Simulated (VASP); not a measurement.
# Au2S (Pn-3m) in VASP: a series of runs, part 2 of 2

VASP 6.6.1. The steps go on from the part before.

## 3. Relaxation of cell and atoms, PBEsol

This run uses another cell than the first one, of 24.01 Å³/atom.

INCAR

```
PREC = Accurate ; ENCUT = 600
EDIFF = 1E-7 ; ISMEAR = 0
SIGMA = 0.02 ; LREAL = F
LASPH = T ; NELM = 100
ALGO = Normal ; ISIF = 3
LWAVE = F ; LCHARG = F
GGA = PS ; IBRION = 2
NSW = 100 ; EDIFFG = -0.005
```

KPOINTS

```
regular mesh
0
Gamma
  6 6 6
```

POSCAR

```
Au2S
1.0
    5.2425118887      0.0000000000      0.0000000000
    0.0000000000      5.2425118887      0.0000000000
    0.0000000000      0.0000000000      5.2425118887
S Au
2 4
Direct
    0.0000000000      0.0000000000      0.0000000000
    0.5000000000      0.5000000000      0.5000000000
    0.2500000000      0.2500000000      0.2500000000
    0.2500000000      0.7500000000      0.7500000000
    0.7500000000      0.7500000000      0.2500000000
    0.7500000000      0.2500000000      0.7500000000
```

Potentials or basis: VASP PAW PBE potentials, release 64 (S, Au).

Started as:

```
$ cat potpaw_PBE.64/S/POTCAR potpaw_PBE.64/Au/POTCAR > POTCAR
$ mpirun -np 1 vasp_std > vasp.out
```

OUTCAR:

```text
PREC = Accurate
   ENCUT = 600
   EDIFF = 1E-7
   ISMEAR = 0
   LREAL = F
   LASPH = T
   NELM = 100
   ISIF = 3
   GGA = PS
   IBRION = 2
   NSW = 100
   EDIFFG = -0.005

 ion  position               nearest neighbor table
   1  0.000  0.000  0.000-   3 2.27   4 2.27   5 2.27   6 2.27
   2  0.500  0.500  0.500-   3 2.27   4 2.27   5 2.27   6 2.27
   3  0.250  0.250  0.250-   1 2.27   2 2.27
   4  0.250  0.750  0.750-   1 2.27   2 2.27
   5  0.750  0.750  0.250-   1 2.27   2 2.27
   6  0.750  0.250  0.750-   1 2.27   2 2.27

  LATTYP: Found a simple cubic cell.
 ALAT       =     5.2425118887

  Lattice vectors:

 A1 = (   5.2425118887,   0.0000000000,   0.0000000000)
 A2 = (   0.0000000000,   5.2425118887,   0.0000000000)
 A3 = (   0.0000000000,   0.0000000000,   5.2425118887)

Analysis of symmetry for initial positions (statically):
=====================================================================
 Subroutine PRICEL returns:
 Original cell was already a primitive cell.

 Routine SETGRP: Setting up the symmetry group for a
 simple cubic supercell.

 Subroutine GETGRP returns: Found 48 space group operations
 (whereof 24 operations were pure point group operations)
 out of a pool of 48 trial point group operations.

The static configuration has the point symmetry T_d .
 The point group associated with its full space group is O_h .

Analysis of symmetry for dynamics (positions and initial velocities):
=====================================================================
 Subroutine PRICEL returns:
 Original cell was already a primitive cell.

 Routine SETGRP: Setting up the symmetry group for a
 simple cubic supercell.

 Subroutine GETGRP returns: Found 48 space group operations
 (whereof 24 operations were pure point group operations)
 out of a pool of 48 trial point group operations.
[... 110 lines left out ...]
   NFREE  =      1    steps in history (QN), initial steepest desc. (CG)
   ISIF   =      3    stress and relaxation
   ISYM   =      2    0-nonsym 1-usesym 2-fastsym
   POTIM  = 0.5000    time-step for ionic-motion
   TEBEG  =    0.0;   TEEND  =   0.0 temperature during run
   PSTRESS=    0.0 pullay stress
   NELECT =      56.0000    total number of electrons
   NUPDOWN=      -1.0000    fix difference up-down
   EMIN   =  10.00;   EMAX   =-10.00  energy-range for DOS
   EFERMI =   0.00;   METHOD = LEGACY
   ISMEAR =     0;   SIGMA  =   0.02  broadening in eV -4-tet -1-fermi 0-gaus
   EFERMI_NEDOS =   21; number of points for ismear=-14 and -15
   IALGO  =     38    algorithm
   IMIX   =      4    mixing-type and parameters
     AMIX     =   0.40;   BMIX     =  1.00
     AMIX_MAG =   1.60;   BMIX_MAG =  1.00
  volume/ion in A,a.u.               =      24.01       162.06
  Fermi-wavevector in a.u.,A,eV,Ry     =   1.194716  2.257686 19.420232  1.427347
  Thomas-Fermi vector in A             =   2.330699
   LORBIT       =      0    0 simple, 1 ext, 2 COOP (PROOUT), +10 PAW based schemes
   GGA     = PS    functional components
   LHFCALC =     F    Hartree Fock is set to
   AEXX    =    0.0000 exact exchange contribution
   IVDW    =     0    specifies the selected vdW correction
   LEPSILON=     F    determine dielectric tensor
   LRPA    =     F    only Hartree local field effects (RPA)
 conjugate gradient relaxation of ions
 non-spin polarized calculation
 Gauss-broadening in eV      SIGMA  =   0.02
  energy-cutoff  :      600.00
  volume of cell :      144.08
 maximum number of plane-waves:      4837
 NGX is ok and might be reduce to    42
   NGX = 21   NGY = 21   NGZ = 21

--------------------------------------- Ionic step        1  -------------------------------------------

 number of electron      56.0000015 magnetization

 Free energy of the ion-electron system (eV)
  ---------------------------------------------------
  ext. energy  EPLUGINS =         0.00000000
  ---------------------------------------------------
  free energy    TOTEN  =       -24.40762936 eV

  energy without entropy =      -24.40762936  energy(sigma->0) =      -24.40762936

------------------------ aborting loop because EDIFF is reached ----------------------------------------

  FORCE on cell =-STRESS in cart. coord.  units (eV):
  Direction    XX          YY          ZZ          XY          YZ          ZX
  --------------------------------------------------------------------------------------
  -------------------------------------------------------------------------------------
  Total       -0.2683179     -0.2683179     -0.2683179     -0.0000000      0.0000000     -0.0000000
  in kB       -2.9836088     -2.9836088     -2.9836088     -0.0000000      0.0000000     -0.0000000
  external PRESSURE =      -2.9836088 kB  Pullay stress =       0.0000000 kB
[... 67 lines left out ...]
--------------------------------------- Ionic step        3  -------------------------------------------

 number of electron      56.0000011 magnetization

 Free energy of the ion-electron system (eV)
  ---------------------------------------------------
  ext. energy  EPLUGINS =         0.00000000
  ---------------------------------------------------
  free energy    TOTEN  =       -24.40813671 eV

  energy without entropy =      -24.40813671  energy(sigma->0) =      -24.40813671

 E-fermi :   3.5888     XC(G=0): -10.0227

 val. band max:        3.5056369065   @ k =   0.0000   0.0000   0.0000
 cond. band min:       5.4469410273   @ k =   0.0000   0.0000   0.0000
 fundamental gap:      1.9413041208
 Fermi energy:         3.5887702278

 k-point     1 :       0.0000    0.0000    0.0000
  band No.  band energies     occupation
      1     -10.7845      2.00000
      2      -9.3235      2.00000
      3      -3.4078      2.00000
      4      -3.4078      2.00000
      5      -3.4078      2.00000
      6      -0.2887      2.00000
[... 742 lines left out ...]
  FREE ENERGIE OF THE ION-ELECTRON SYSTEM (eV)
  ---------------------------------------------------
  free  energy   TOTEN  =       -24.4081367094 eV

  energy  without entropy=      -24.4081367094  energy(sigma->0) =      -24.40813671

 reached required accuracy - stopping structural energy minimisation
```

Wall time 2.5 min (1 thread of Intel Xeon Platinum 8488C (Sapphire Rapids), shared host); peak memory 0.32 GiB.

Results:

```yaml
Free_energy: -24.4081 eV
Relaxed_volume: 23.92 Å³/atom
Relaxed_cell: a = 5.236 Å, b = 5.236 Å, c = 5.236 Å, α = 90.00°, β = 90.00°, γ = 90.00°
Space_group_after_relaxing_to_0.1_Å: Pn-3m (No. 224)
Energy_gained_by_relaxing: 0.1 meV/atom
Ionic_steps: 3
Pressure_after_relaxing: 0.0 GPa
Band_gap_on_the_k_mesh: 1.94 eV
```

Step by step:
```tsv
step	energy change (eV)	largest force (eV/Å)	pressure (GPa)	volume (Å³)
1	0.0000	0.0000	-0.30	144.08
2	-0.0002	0.0000	0.23	143.15
3	-0.0005	0.0000	0.00	143.55
```

Final structure:
```xyz
6
Lattice="5.2360 0.0000 0.0000 0.0000 5.2360 0.0000 0.0000 0.0000 5.2360" Properties=species:S:1:pos:R:3 pbc="T T T"
S     0.0000    0.0000    0.0000
S     2.6180    2.6180    2.6180
Au    1.3090    1.3090    1.3090
Au    1.3090    3.9270    3.9270
Au    3.9270    3.9270    1.3090
Au    3.9270    1.3090    3.9270
```

Levels at points of the mesh, in eV from the valence-band top:
```csv
k point,band 26,band 27,band 28,band 29,band 30,band 31
"(0.00, 0.00, 0.00)",0.00,0.00,0.00,1.94,1.94,2.22
"(0.50, 0.00, 0.00)",-0.69,-0.41,-0.41,4.27,4.27,4.31
"(0.50, 0.50, 0.00)",-0.69,-0.60,-0.60,2.50,2.50,4.03
"(0.50, 0.50, 0.50)",-0.69,-0.69,-0.69,3.50,3.50,3.50
```

Caveat: the PAW data sets were made with another functional, which shifts forces and pressure a little; spin-orbit coupling is left out, which moves the levels of the heavy elements.
